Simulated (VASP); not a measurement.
# P8Pt in VASP: a series of runs

The runs below take P8Pt through single point, with PBEsol.

Everything below comes from runs of VASP 6.6.1. Logs are shortened: lines on timing, memory, paths and dates and some standing lists are left out, and cuts for length are marked.

## 1. The cell of the first run

The cell holds a slab with vacuum, 9 atoms: a = 3.317 Å, b = 5.406 Å, c = 26.783 Å, α = 90.00°, β = 90.00°, γ = 107.87°.

## 2. Single point, PBEsol

Input file INCAR:

```
SYSTEM = P8Pt
PREC = Accurate ; ENCUT = 520
EDIFF = 1E-6 ; ISMEAR = 0
SIGMA = 0.1 ; LREAL = .False.
LASPH = .True. ; NELM = 60
ALGO = Normal ; ISIF = 2
LWAVE = .False. ; LCHARG = .False.
LDIPOL = .True. ; IDIPOL = 3
DIPOL = 0.5 0.5 0.475 ; GGA = PS
NBANDS = 35
```

Input file KPOINTS:

```
regular mesh
0
Gamma
  9 6 1
  0 0 0
```

Input file POSCAR:

```
P8Pt
1.0
    3.3174136595      0.0000000000      0.0000000000
   -1.6587068297      5.1453554183      0.0000000000
    0.0000000000      0.0000000000     26.7826170896
P Pt
8 1
Direct
    0.8947174794      0.7894349588      0.3173700304
    0.3947174794      0.7894349588      0.3728857518
    0.6052825206      0.2105650412      0.3957263359
    0.1052825206      0.2105650412      0.4512420574
    0.8866622902      0.7727546435      0.4584545273
    0.3536702921      0.7066166989      0.5128366865
    0.5589677114      0.1168628582      0.5414357019
    0.0893743387      0.1778451265      0.5914706604
    0.5893743387      0.4278451265      0.6330768697
```

Potentials or basis: VASP PAW PBE potentials, release 64 (P, Pt).

Launch:

```console
> cat potpaw_PBE.64/P/POTCAR potpaw_PBE.64/Pt/POTCAR > POTCAR
> mpirun -np 1 vasp_std > vasp.out
```

OUTCAR:

```text
SYSTEM = P8Pt
   PREC = Accurate
   ENCUT = 520
   EDIFF = 1E-6
   ISMEAR = 0
   LREAL = .False.
   LASPH = .True.
   NELM = 60
   ISIF = 2
   GGA = PS

 ion  position               nearest neighbor table
   1  0.895  0.789  0.317-   2 2.23   2 2.23
   2  0.395  0.789  0.373-   1 2.23   1 2.23   3 2.25   5 2.83   5 2.83
   3  0.605  0.211  0.396-   4 2.23   4 2.23   2 2.25
   4  0.105  0.211  0.451-   3 2.23   3 2.23   5 2.26
   5  0.887  0.773  0.458-   6 2.23   6 2.23   4 2.26   2 2.83   2 2.83
   6  0.354  0.707  0.513-   5 2.23   5 2.23   7 2.25
   7  0.559  0.117  0.541-   8 2.16   8 2.16   6 2.25   9 2.96
   8  0.089  0.178  0.591-   9 2.11   7 2.16   7 2.16   9 2.68
   9  0.589  0.428  0.633-   8 2.11   8 2.68   7 2.96

  LATTYP: Found a base centered orthorhombic cell.
 ALAT       =     3.3174136595
 B/A-ratio  =     3.1020282343
 C/A-ratio  =     8.0733426213

  Lattice vectors:

 A1 = (   1.6587068297,  -5.1453554183,   0.0000000000)
 A2 = (   1.6587068298,   5.1453554183,   0.0000000000)
 A3 = (   0.0000000000,   0.0000000000,  26.7826170896)

Analysis of symmetry for initial positions (statically):
=====================================================================
 Subroutine PRICEL returns:
 Original cell was already a primitive cell.

 Routine SETGRP: Setting up the symmetry group for a
 base centered orthorhombic supercell.

 Subroutine GETGRP returns: Found  1 space group operations
 (whereof  1 operations were pure point group operations)
 out of a pool of  8 trial point group operations.

The static configuration has the point symmetry C_1 .

Analysis of symmetry for dynamics (positions and initial velocities):
=====================================================================
 Subroutine PRICEL returns:
 Original cell was already a primitive cell.

 Routine SETGRP: Setting up the symmetry group for a
 base centered orthorhombic supercell.

 Subroutine GETGRP returns: Found  1 space group operations
 (whereof  1 operations were pure point group operations)
 out of a pool of  8 trial point group operations.

The dynamic configuration has the point symmetry C_1 .

 Subroutine INISYM returns: Found  1 space group operations
 (whereof  1 operations are pure point group operations),
 and found     1 'primitive' translations

----------------------------------------------------------------------------------------

                                     Primitive cell

  volume of cell :     457.1598

  direct lattice vectors                    reciprocal lattice vectors
     3.317413660  0.000000000  0.000000000     0.301439646  0.097175017  0.000000000
    -1.658706830  5.145355418  0.000000000     0.000000000  0.194350034  0.000000000
     0.000000000  0.000000000 26.782617090     0.000000000  0.000000000  0.037337651

  length of vectors
     3.317413660  5.406106799 26.782617090     0.316715715  0.194350034  0.037337651

  position of ions in fractional coordinates (direct lattice)
     0.894717479  0.789434959  0.317370030
     0.394717479  0.789434959  0.372885752
     0.605282521  0.210565041  0.395726336
     0.105282521  0.210565041  0.451242057
     0.886662290  0.772754644  0.458454527
     0.353670292  0.706616699  0.512836687
     0.558967711  0.116862858  0.541435702
     0.089374339  0.177845127  0.591470660
     0.589374339  0.427845127  0.633076870

  ion indices of the primitive-cell ions
   primitive index   ion index
                 1           1
                 2           2
                 3           3
                 4           4
                 5           5
                 6           6
                 7           7
                 8           8
                 9           9

----------------------------------------------------------------------------------------

 KPOINTS: regular mesh

Automatic generation of k-mesh.
 Grid dimensions read from file:
 generate k-points for:    9    6    1

 Generating k-lattice:

  Cartesian coordinates                     Fractional coordinates (reciprocal lattice)
     0.033493294  0.010797224  0.000000000     0.111111111 -0.000000000  0.000000000
     0.000000000  0.032391672  0.000000000     0.000000000  0.166666667  0.000000000
     0.000000000  0.000000000  0.037337651     0.000000000  0.000000000  1.000000000

  Length of vectors
     0.035190635  0.032391672  0.037337651

  Shift w.r.t. Gamma in fractional coordinates (k-lattice)
     0.000000000  0.000000000  0.000000000

 -----------------------------------------------------------------------------
|                                                                             |
|           W    W    AA    RRRRR   N    N  II  N    N   GGGG   !!!           |
|           W    W   A  A   R    R  NN   N  II  NN   N  G    G  !!!           |
|           W    W  A    A  R    R  N N  N  II  N N  N  G       !!!           |
|           W WW W  AAAAAA  RRRRR   N  N N  II  N  N N  G  GGG   !            |
|           WW  WW  A    A  R   R   N   NN  II  N   NN  G    G                |
|           W    W  A    A  R    R  N    N  II  N    N   GGGG   !!!           |
|                                                                             |
|     Your reciprocal lattice and k-lattice belong to different lattice       |
|     classes:                                                                |
|                                                                             |
|        The reciprocal lattice is base centered orthorhombic,                |
|        whereas your k-lattice is simple monoclinic.                         |
|                                                                             |
|     Results are often still useful ...                                      |
|                                                                             |
 -----------------------------------------------------------------------------

 WARNING: IBZKPT: internal override: KBLOWUP is changed to .FALSE.
      ... skipping the blow-up phase ...

 Subroutine IBZKPT returns following result:
 ===========================================

 Found     28 irreducible k-points:

 Following reciprocal coordinates:
            Coordinates               Weight
  0.000000  0.000000  0.000000      1.000000
  0.111111  0.000000  0.000000      2.000000
  0.222222  0.000000  0.000000      2.000000
  0.333333 -0.000000  0.000000      2.000000
  0.444444  0.000000  0.000000      2.000000
  0.000000  0.166667  0.000000      2.000000
[... 16 lines left out ...]
 -0.111111  0.333333  0.000000      2.000000
  0.000000  0.500000  0.000000      1.000000
 [... further k-points ...]
   k-points           NKPTS =     28   k-points in BZ     NKDIM =     28   number of bands    NBANDS=     35
   number of dos      NEDOS =    301   number of ions     NIONS =      9
   total plane-waves  NPLWV = 224000
   dimension x,y,z NGX =    28 NGY =   40 NGZ =  200
   dimension x,y,z NGXF=    56 NGYF=   80 NGZF=  400
   ions per type =               8   1
   NGX,Y,Z   is equivalent  to a cutoff of  14.03, 12.30, 12.41 a.u.
   NGXF,Y,Z  is equivalent  to a cutoff of  28.06, 24.60, 24.83 a.u.
 SYSTEM =  P8Pt
   PREC   = accura    normal or accurate (medium, high low for compatibility)
   ISTART =      0    job   : 0-new  1-cont  2-samecut
   ICHARG =      2    charge: 1-file 2-atom 10-const
   ISPIN  =      1    spin polarized calculation?
   LNONCOLLINEAR =      F non collinear calculations
   LSORBIT =      F    spin-orbit coupling
   LASPH  =      T    aspherical Exc in radial PAW
   ENCUT  =  520.0 eV  38.22 Ry    6.18 a.u.   6.17 10.05 49.80*2*pi/ulx,y,z
   NELM   =     60;   NELMIN=  2; NELMDL= -5     # of ELM steps
   EDIFF  = 0.1E-05   stopping-criterion for ELM
   LREAL  =      F    real-space projection
   EDIFFG = 0.1E-04   stopping-criterion for IOM
   NSW    =      0    number of steps for IOM
   IBRION =     -1    ionic relax: 0-MD 1-quasi-New 2-CG
   NFREE  =      0    steps in history (QN), initial steepest desc. (CG)
   ISIF   =      2    stress and relaxation
   ISYM   =      2    0-nonsym 1-usesym 2-fastsym
   POTIM  = 0.5000    time-step for ionic-motion
   TEBEG  =    0.0;   TEEND  =   0.0 temperature during run
   PSTRESS=    0.0 pullay stress
   NELECT =      50.0000    total number of electrons
   NUPDOWN=      -1.0000    fix difference up-down
   EMIN   =  10.00;   EMAX   =-10.00  energy-range for DOS
   EFERMI =   0.00;   METHOD = LEGACY
   ISMEAR =     0;   SIGMA  =   0.10  broadening in eV -4-tet -1-fermi 0-gaus
   EFERMI_NEDOS =   21; number of points for ismear=-14 and -15
   IALGO  =     38    algorithm
   IMIX   =      4    mixing-type and parameters
     AMIX     =   0.40;   BMIX     =  1.00
     AMIX_MAG =   1.60;   BMIX_MAG =  1.00
  volume/ion in A,a.u.               =      50.80       342.79
  Fermi-wavevector in a.u.,A,eV,Ry     =   0.782905  1.479475  8.339549  0.612940
  Thomas-Fermi vector in A             =   1.886724
   LORBIT       =      0    0 simple, 1 ext, 2 COOP (PROOUT), +10 PAW based schemes
   GGA     = PS    functional components
   LHFCALC =     F    Hartree Fock is set to
   AEXX    =    0.0000 exact exchange contribution
   IVDW    =     0    specifies the selected vdW correction
   LEPSILON=     F    determine dielectric tensor
   LRPA    =     F    only Hartree local field effects (RPA)
 non-spin polarized calculation
 Gauss-broadening in eV      SIGMA  =   0.10
  energy-cutoff  :      520.00
  volume of cell :      457.16
 maximum number of plane-waves:     12365
 NGX is ok and might be reduce to    28
   NGX = 13   NGY = 21   NGZ = 99

 dipolmoment           0.000000      0.000000      0.527353 electrons x Angstroem

 number of electron      50.0000002 magnetization

 dipolmoment           0.000000      0.000000     -0.028900 electrons x Angstroem

 Free energy of the ion-electron system (eV)
  ---------------------------------------------------
  ext. energy  EPLUGINS =         0.00000000
  ---------------------------------------------------
  free energy    TOTEN  =       -49.41102922 eV

  energy without entropy =      -49.39011084  energy(sigma->0) =      -49.40057003

 E-fermi :  -0.8579     XC(G=0):  -4.3487

 val. band max:       -0.8608452126   @ k =   0.2222   0.3333   0.0000
 cond. band min:      -0.8436070259   @ k =   0.2222   0.1667   0.0000
 fundamental gap:      0.0172381867
 Fermi energy:        -0.8578853261

 k-point     1 :       0.0000    0.0000    0.0000
  band No.  band energies     occupation
      1     -16.5618      2.00000
      2     -15.4066      2.00000
      3     -14.2300      2.00000
      4     -13.3619      2.00000
      5     -10.2860      2.00000
      6      -9.4127      2.00000
[... 27 lines left out ...]
     34       2.6872      0.00000
     35       2.8439      0.00000

 k-point     2 :       0.1111    0.0000    0.0000
  band No.  band energies     occupation
      1     -16.4040      2.00000
      2     -15.2581      2.00000
      3     -14.0911      2.00000
      4     -13.2378      2.00000
      5     -10.2650      2.00000
      6      -9.4949      2.00000
[... 27 lines left out ...]
     34       2.8402      0.00000
     35       3.0678      0.00000
[... 796 lines left out ...]
     34       2.7580      0.00000
     35       2.9833      0.00000

 k-point    24 :       0.0000    0.5000    0.0000
  band No.  band energies     occupation
      1     -16.1518      2.00000
      2     -15.2283      2.00000
      3     -14.5544      2.00000
      4     -13.9446      2.00000
      5     -10.6956      2.00000
      6     -10.1681      2.00000
[... 27 lines left out ...]
     34       2.1266      0.00000
     35       2.5766      0.00000

 [... further k-points ...]

------------------------ aborting loop because EDIFF is reached ----------------------------------------

 vacuum level on the upper side and lower side of the slab       (xc-potential included)        -0.332        -0.037

  FORCE on cell =-STRESS in cart. coord.  units (eV):
  Direction    XX          YY          ZZ          XY          YZ          ZX
  --------------------------------------------------------------------------------------
  -------------------------------------------------------------------------------------
  Total       -5.0507411      0.4695254      0.0112094      0.6580296     -0.2618187      0.6697254
  in kB      -17.7009945      1.6455143      0.0392848      2.3061522     -0.9175786      2.3471419
  external PRESSURE =      -5.3387318 kB  Pullay stress =       0.0000000 kB

 VOLUME and BASIS-vectors are now :
 -----------------------------------------------------------------------------
  energy-cutoff  :      520.00
  volume of cell :      457.16
      direct lattice vectors                 reciprocal lattice vectors
     3.317413660  0.000000000  0.000000000     0.301439646  0.097175017  0.000000000
    -1.658706830  5.145355418  0.000000000     0.000000000  0.194350034  0.000000000
     0.000000000  0.000000000 26.782617090     0.000000000  0.000000000  0.037337651

 POSITION                                       TOTAL-FORCE (eV/Angst)
 -----------------------------------------------------------------------------------
      1.65871      4.06192      8.50000        -0.002470     -0.126621      1.284909
      0.00000      4.06192      9.98686         0.023221      0.403504     -1.227858
      1.65871      1.08343     10.59859        -0.007913      0.249518     -0.384793
      0.00000      1.08343     12.08544        -0.000320     -0.555083      0.144163
      1.65965      3.97610     12.27861         0.009998      0.068355      0.046712
      0.00120      3.63579     13.73511         0.105931     -0.089796      0.171439
      1.66049      0.60130     14.50107        -0.016836      0.225849     -0.965814
      0.00150      0.91508     15.84113        -0.991103     -0.851236      0.882128
      1.24553      2.20142     16.95546         0.879492      0.675510      0.049114
 -----------------------------------------------------------------------------------
    total drift:                               -0.000083      0.000181      0.000262

  FREE ENERGIE OF THE ION-ELECTRON SYSTEM (eV)
  ---------------------------------------------------
  free  energy   TOTEN  =       -49.4110292189 eV

  energy  without entropy=      -49.3901108393  energy(sigma->0) =      -49.40057003

 vacuum level on the upper side and lower side of the slab         3.915         4.217
```

Wall time 35 min (1 thread of AMD EPYC 7R13, shared host); peak memory 0.76 GiB.

Results:

```yaml
Free_energy: -49.4110 eV
Largest_force: 1.576 eV/Å
Band_gap_on_the_k_mesh: zero (bands 25 and 26 overlap by 0.54 eV)
```

Forces in eV/Å, atoms in the order of the input:
```
P   -0.002 -0.127  1.285
P    0.023  0.404 -1.228
P   -0.008  0.250 -0.385
P    0.000 -0.555  0.144
P    0.010  0.068  0.047
P    0.106 -0.090  0.171
P   -0.017  0.226 -0.966
P   -0.991 -0.851  0.882
Pt   0.879  0.676  0.049
```

Caveat: the PAW data sets were made with another functional, which shifts forces and pressure a little; spin-orbit coupling is left out, which moves the levels of the heavy elements.

## 3. Single point, PBEsol

Input file INCAR:

```
SYSTEM = P8Pt
PREC     = Accurate       ! precision mode
ENCUT    = 520            ! plane-wave cutoff, eV
EDIFF    = 1E-6           ! SCF threshold, eV
ISMEAR   = 0              ! smearing method
SIGMA    = 0.1            ! smearing width, eV
LREAL    = .FALSE.        ! projectors in reciprocal space
LASPH    = .TRUE.         ! aspherical terms in the spheres
NELM     = 80             ! most SCF steps
ALGO     = Normal         ! electronic algorithm
ISIF     = 2              ! what is computed and relaxed
LWAVE    = .FALSE.        ! write WAVECAR
LCHARG   = .FALSE.        ! write CHGCAR
LDIPOL   = .TRUE.       
IDIPOL   = 3            
DIPOL    = 0.5 0.5 0.475
GGA      = PS             ! functional
NBANDS   = 35             ! bands
```

Input file KPOINTS:

```
Automatic mesh
0
G
  9 6 1
  0 0 0
```

POSCAR, as its differences from that of step 2:

```diff
@@ -16,2 +16,2 @@
     0.0893743387      0.1778451265      0.5914706604
-    0.5893743387      0.4278451265      0.6330768697
+    0.8393743387      0.4278451265      0.6330727170
```

Potentials or basis: VASP PAW PBE potentials, release 64 (P, Pt).

Launch:

```console
> cat potpaw_PBE.64/P/POTCAR potpaw_PBE.64/Pt/POTCAR > POTCAR
> mpirun -np 1 vasp_std > vasp.out
```

Wall time 32 min (1 thread of AMD EPYC 7R13, shared host); peak memory 0.74 GiB.

Results (log left out):

```
Free energy            : -49.4108 eV
Largest force          : 1.585 eV/Å
Band gap on the k mesh : zero (bands 25 and 26 overlap by 0.52 eV)
```

Forces in eV/Å, atoms in the order of the input:
```
P    0.007 -0.127  1.284
P   -0.025  0.405 -1.232
P    0.012  0.251 -0.384
P   -0.004 -0.559  0.146
P   -0.014  0.070  0.047
P   -0.106 -0.089  0.174
P    0.016  0.228 -0.970
P    0.996 -0.857  0.887
Pt  -0.881  0.680  0.049
```

Levels at points of the mesh, in eV from the Fermi level:
```
           k point  band 21  band 22  band 23  band 24  band 25  band 26  band 27  band 28  band 29  band 30
(0.00, 0.00, 0.00)    -1.61    -1.31    -1.15    -0.84     0.08     1.03     1.15     1.20     1.83     2.04
(0.00, 0.50, 0.00)    -1.58    -1.30    -1.06    -0.62    -0.30     0.29     0.81     0.99     1.75     2.01
```

Caveat: the PAW data sets were made with another functional, which shifts forces and pressure a little; spin-orbit coupling is left out, which moves the levels of the heavy elements.

The gap in the log of VASP goes by the Fermi energy; the results here count the filled bands.